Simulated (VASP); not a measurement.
# YRh (Pm-3m) in VASP: a series of runs

Runs on YRh. Level: r2SCAN. Tasks: relaxation of the atoms.

All numbers are computed with VASP 6.6.1; they aren't measurements. Logs are shortened: lines on timing, memory, paths and dates and some standing lists are left out, and cuts for length are marked.

### 1 The cell of the first run

Symmetry: Pm-3m, No. 221, cubic system. The conventional cell has a = 3.347 Å, b = 3.347 Å, c = 3.347 Å, α = 90.00°, β = 90.00°, γ = 90.00°. Within 3.8 Å of Y (site symmetry m-3m) lie 8 Rh at 2.90 Å and 6 Y at 3.35 Å. Within 3.8 Å of Rh (site symmetry m-3m) lie 8 Y at 2.90 Å and 6 Rh at 3.35 Å.

### 2 Relaxation of the atoms, r2SCAN

File POSCAR:

```
YRh
1.0
    3.3465233000      0.0000000000      0.0000000000
    0.0000000000      3.3465233000      0.0000000000
    0.0000000000      0.0000000000      3.3465233000
Y Rh
1 1
Direct
    0.5000000000      0.5000000000      0.5000000000
    0.0000000000      0.0000000000      0.0000000000
```

File INCAR.step1:

```
  PREC = Accurate
  ENCUT = 520
  ISMEAR = -1
  SIGMA = 0.1
  LREAL = F
  LASPH = T
  NELM = 80
  GGA = PE
  ALGO = Normal
  EDIFF = 1E-4
  LWAVE = T
  LCHARG = F
```

File INCAR.step2:

```
  PREC = Accurate
  ENCUT = 520
  EDIFF = 1E-7
  ISMEAR = -1
  SIGMA = 0.1
  LREAL = F
  LASPH = T
  NELM = 80
  ALGO = Normal
  ISIF = 2
  LWAVE = F
  LCHARG = F
  METAGGA = R2SCAN
  LMIXTAU = T
  IBRION = 2
  NSW = 50
  EDIFFG = -0.01
  ISTART = 1
```

File KPOINTS:

```
Automatic mesh
0
Gamma
  10 10 10
```

Potentials or basis: VASP PAW PBE potentials, release 64 (Y_sv, Rh_pv).

The run is started by

```sh
> cat potpaw_PBE.64/Y_sv/POTCAR potpaw_PBE.64/Rh_pv/POTCAR > POTCAR
> cp INCAR.step1 INCAR
> mpirun -np 1 vasp_std > vasp.out
> cp INCAR.step2 INCAR
> mpirun -np 1 vasp_std > vasp.out
```

OUTCAR:

```text
PREC = Accurate
   ENCUT = 520
   EDIFF = 1E-7
   ISMEAR = -1
   LREAL = F
   LASPH = T
   NELM = 80
   ISIF = 2
   METAGGA = R2SCAN
   IBRION = 2
   NSW = 50
   EDIFFG = -0.01
   ISTART = 1

 ion  position               nearest neighbor table
   1  0.500  0.500  0.500-   2 2.90   2 2.90   2 2.90   2 2.90   2 2.90   2 2.90   2 2.90   2 2.90

   2  0.000  0.000  0.000-   1 2.90   1 2.90   1 2.90   1 2.90   1 2.90   1 2.90   1 2.90   1 2.90

  LATTYP: Found a simple cubic cell.
 ALAT       =     3.3465233000

  Lattice vectors:

 A1 = (   3.3465233000,   0.0000000000,   0.0000000000)
 A2 = (   0.0000000000,   3.3465233000,   0.0000000000)
 A3 = (   0.0000000000,   0.0000000000,   3.3465233000)

Analysis of symmetry for initial positions (statically):
=====================================================================
 Subroutine PRICEL returns:
 Original cell was already a primitive cell.

 Routine SETGRP: Setting up the symmetry group for a
 simple cubic supercell.

 Subroutine GETGRP returns: Found 48 space group operations
 (whereof 48 operations were pure point group operations)
 out of a pool of 48 trial point group operations.

The static configuration has the point symmetry O_h .

Analysis of symmetry for dynamics (positions and initial velocities):
=====================================================================
 Subroutine PRICEL returns:
 Original cell was already a primitive cell.

 Routine SETGRP: Setting up the symmetry group for a
 simple cubic supercell.

 Subroutine GETGRP returns: Found 48 space group operations
 (whereof 48 operations were pure point group operations)
 out of a pool of 48 trial point group operations.

The dynamic configuration has the point symmetry O_h .

 Subroutine INISYM returns: Found 48 space group operations
 (whereof 48 operations are pure point group operations),
 and found     1 'primitive' translations

----------------------------------------------------------------------------------------

                                     Primitive cell

  volume of cell :      37.4784

  direct lattice vectors                    reciprocal lattice vectors
     3.346523300  0.000000000  0.000000000     0.298817582  0.000000000  0.000000000
     0.000000000  3.346523300  0.000000000     0.000000000  0.298817582  0.000000000
     0.000000000  0.000000000  3.346523300     0.000000000  0.000000000  0.298817582

  length of vectors
     3.346523300  3.346523300  3.346523300     0.298817582  0.298817582  0.298817582
[... 81 lines left out ...]
   EDIFF  = 0.1E-06   stopping-criterion for ELM
   LREAL  =      F    real-space projection
   EDIFFG = -.1E-01   stopping-criterion for IOM
   NSW    =     50    number of steps for IOM
   IBRION =      2    ionic relax: 0-MD 1-quasi-New 2-CG
   NFREE  =      1    steps in history (QN), initial steepest desc. (CG)
   ISIF   =      2    stress and relaxation
   ISYM   =      2    0-nonsym 1-usesym 2-fastsym
   POTIM  = 0.5000    time-step for ionic-motion
   TEBEG  =    0.0;   TEEND  =   0.0 temperature during run
   PSTRESS=    0.0 pullay stress
   NELECT =      26.0000    total number of electrons
   NUPDOWN=      -1.0000    fix difference up-down
   EMIN   =  10.00;   EMAX   =-10.00  energy-range for DOS
   EFERMI =   0.00;   METHOD = LEGACY
   ISMEAR =    -1;   SIGMA  =   0.10  broadening in eV -4-tet -1-fermi 0-gaus
   EFERMI_NEDOS =   21; number of points for ismear=-14 and -15
   IALGO  =     38    algorithm
   IMIX   =      4    mixing-type and parameters
     AMIX     =   0.40;   BMIX     =  1.00
     AMIX_MAG =   1.60;   BMIX_MAG =  1.00
  volume/ion in A,a.u.               =      18.74       126.46
  Fermi-wavevector in a.u.,A,eV,Ry     =   1.449235  2.738657 28.576066  2.100282
  Thomas-Fermi vector in A             =   2.566985
   LORBIT       =      0    0 simple, 1 ext, 2 COOP (PROOUT), +10 PAW based schemes
   METAGGA = R2SCAN    functional components
   LHFCALC =     F    Hartree Fock is set to
   AEXX    =    0.0000 exact exchange contribution
   IVDW    =     0    specifies the selected vdW correction
   LEPSILON=     F    determine dielectric tensor
   LRPA    =     F    only Hartree local field effects (RPA)
 conjugate gradient relaxation of ions
 non-spin polarized calculation
  energy-cutoff  :      520.00
  volume of cell :       37.48
 maximum number of plane-waves:      1024
 NGX is ok and might be reduce to    28
   NGX = 13   NGY = 13   NGZ = 13

 number of electron      26.0000004 magnetization

 Free energy of the ion-electron system (eV)
  ---------------------------------------------------
  ext. energy  EPLUGINS =         0.00000000
  ---------------------------------------------------
  free energy    TOTEN  =       -46.15808825 eV

  energy without entropy =      -46.12296537  energy(sigma->0) =      -46.14052681

 E-fermi :   7.3237     XC(G=0): -12.8457

 val. band max:        7.2403608042   @ k =   0.5000   0.3000   0.3000
 cond. band min:       7.3416406029   @ k =   0.5000   0.4000   0.2000
 fundamental gap:      0.1012797987
 Fermi energy:         7.3237292164

 k-point     1 :       0.0000    0.0000    0.0000
  band No.  band energies     occupation
      1     -40.1974      2.00000
      2     -40.1974      2.00000
      3     -40.1974      2.00000
      4     -36.3184      2.00000
      5     -15.4486      2.00000
      6     -15.4486      2.00000
[... 457 lines left out ...]
      4     -36.2591      2.00000
      5     -15.8786      2.00000
      6     -15.4811      2.00000
[... 9 lines left out ...]
     16      10.6150      0.00000
     17      10.7410      0.00000

 [... further k-points ...]

------------------------ aborting loop because EDIFF is reached ----------------------------------------

  FORCE on cell =-STRESS in cart. coord.  units (eV):
  Direction    XX          YY          ZZ          XY          YZ          ZX
  --------------------------------------------------------------------------------------
  -------------------------------------------------------------------------------------
  Total        1.9884091      1.9884091      1.9884091     -0.0000000      0.0000000     -0.0000000
  in kB       85.0030982     85.0030982     85.0030982     -0.0000000      0.0000000     -0.0000000
  external PRESSURE =      85.0030982 kB  Pullay stress =       0.0000000 kB

 VOLUME and BASIS-vectors are now :
 -----------------------------------------------------------------------------
  energy-cutoff  :      520.00
  volume of cell :       37.48
      direct lattice vectors                 reciprocal lattice vectors
     3.346523300  0.000000000  0.000000000     0.298817582  0.000000000  0.000000000
     0.000000000  3.346523300  0.000000000     0.000000000  0.298817582  0.000000000
     0.000000000  0.000000000  3.346523300     0.000000000  0.000000000  0.298817582

 POSITION                                       TOTAL-FORCE (eV/Angst)
 -----------------------------------------------------------------------------------
      1.67326      1.67326      1.67326         0.000000      0.000000      0.000000
      0.00000      0.00000      0.00000         0.000000      0.000000      0.000000
 -----------------------------------------------------------------------------------
    total drift:                               -0.000000      0.000000      0.000000

  FREE ENERGIE OF THE ION-ELECTRON SYSTEM (eV)
  ---------------------------------------------------
  free  energy   TOTEN  =       -46.1580882545 eV

  energy  without entropy=      -46.1229653737  energy(sigma->0) =      -46.14052681

 reached required accuracy - stopping structural energy minimisation
```

OSZICAR.step1:

```text
N       E                     dE             d eps       ncg     rms          rms(c)
DAV:   1     0.200984959971E+03    0.20098E+03   -0.15531E+04  1904   0.160E+03
DAV:   2    -0.864108597992E+01   -0.20963E+03   -0.20682E+03  2178   0.423E+02
DAV:   3    -0.155620440447E+02   -0.69210E+01   -0.68586E+01  2949   0.672E+01
DAV:   4    -0.157433806635E+02   -0.18134E+00   -0.18099E+00  2327   0.770E+00
DAV:   5    -0.157465690309E+02   -0.31884E-02   -0.31881E-02  2515   0.869E-01    0.385E+01
DAV:   6    -0.153561402201E+02    0.39043E+00   -0.54350E-01  2219   0.619E+00    0.245E+01
DAV:   7    -0.153033775054E+02    0.52763E-01   -0.88414E-01  2493   0.754E+00    0.248E+00
DAV:   8    -0.152869564947E+02    0.16421E-01   -0.16153E-01  2165   0.331E+00    0.450E-01
DAV:   9    -0.152867154888E+02    0.24101E-03   -0.83585E-03  2247   0.725E-01    0.461E-01
DAV:  10    -0.152864303956E+02    0.28509E-03   -0.33105E-03  2086   0.314E-01    0.307E-01
DAV:  11    -0.152863550412E+02    0.75354E-04   -0.60302E-04  1800   0.158E-01
   1 F= -.15286355E+02 E0= -.15267579E+02  d E =-.375529E-01
```

Wall time 94 s (1 thread of Intel Xeon Platinum 8488C (Sapphire Rapids), shared host); peak memory 0.21 GiB.

What came out:

```
Free energy             : -46.1581 eV
Pressure after relaxing : 8.5 GPa
Band gap on the k mesh  : zero (bands 13 and 14 overlap by 1.00 eV)
```

Final structure:
```
Y Rh
1.0
     3.34652    0.00000    0.00000
     0.00000    3.34652    0.00000
     0.00000    0.00000    3.34652
Y Rh
1 1
Direct
  0.50000 0.50000 0.50000
  0.00000 0.00000 0.00000
```

Caveat: the relaxation stopped at its first step, so nothing moved; the PAW data sets were made with another functional, which shifts forces and pressure a little.

### 3 Relaxation of the atoms, r2SCAN

This run uses another cell than the first one, of 19.94 Å³/atom.

File POSCAR:

```
YRh
1.0
    3.4162625100      0.0000000000      0.0000000000
    0.0000000000      3.4162625100      0.0000000000
    0.0000000000      0.0000000000      3.4162625100
Y Rh
1 1
Direct
    0.5000000000      0.5000000000      0.5000000000
    0.0000000000      0.0000000000      0.0000000000
```

INCAR.step1 is that of step 2.

INCAR.step2, as its differences from that of step 2:

```diff
@@ -2,3 +2,3 @@
   ENCUT = 520
-  EDIFF = 1E-7
+  EDIFF = 1E-6
   ISMEAR = -1
```

KPOINTS is that of step 2.

Potentials or basis: VASP PAW PBE potentials, release 64 (Y_sv, Rh_pv).

The run is started by

```sh
> cat potpaw_PBE.64/Y_sv/POTCAR potpaw_PBE.64/Rh_pv/POTCAR > POTCAR
> cp INCAR.step1 INCAR
> mpirun -np 1 vasp_std > vasp.out
> cp INCAR.step2 INCAR
> mpirun -np 1 vasp_std > vasp.out
```

Wall time 5.7 min (1 thread of Intel Xeon 8259CL, shared host); peak memory 0.18 GiB.

Results (log left out):

```
Free energy             : -46.2205 eV
Pressure after relaxing : 0.3 GPa
Band gap on the k mesh  : zero (bands 13 and 14 overlap by 0.93 eV)
```

Final structure:
```cif
data_structure
_symmetry_space_group_name_H-M 'P 1'
_symmetry_Int_Tables_number 1
_cell_length_a 3.4163
_cell_length_b 3.4163
_cell_length_c 3.4163
_cell_angle_alpha 90.000
_cell_angle_beta 90.000
_cell_angle_gamma 90.000
_cell_volume 39.87
loop_
_atom_site_label
_atom_site_type_symbol
_atom_site_fract_x
_atom_site_fract_y
_atom_site_fract_z
_atom_site_occupancy
Y1 Y 0.50000 0.50000 0.50000 1
Rh1 Rh 0.00000 0.00000 0.00000 1
```

Levels at points of the mesh, in eV from the Fermi level:
```csv
k point,band 9,band 10,band 11,band 12,band 13,band 14,band 15,band 16,band 17
"(0.00, 0.00, 0.00)",-4.01,-4.01,-1.79,-1.79,-1.79,2.49,2.49,6.19,6.19
"(0.50, 0.00, 0.00)",-3.01,-2.43,-1.97,-1.97,-1.47,0.44,0.64,2.55,2.55
"(0.50, 0.50, 0.00)",-3.89,-2.77,-2.77,-0.66,0.32,1.75,1.75,3.14,5.61
"(0.50, 0.50, 0.50)",-2.62,-2.62,-1.02,-1.02,-1.02,-0.61,-0.61,5.22,7.13
```

Caveat: the relaxation stopped at its first step, so nothing moved; the PAW data sets were made with another functional, which shifts forces and pressure a little.

The gap in the log of VASP goes by the Fermi energy; the results here count the filled bands.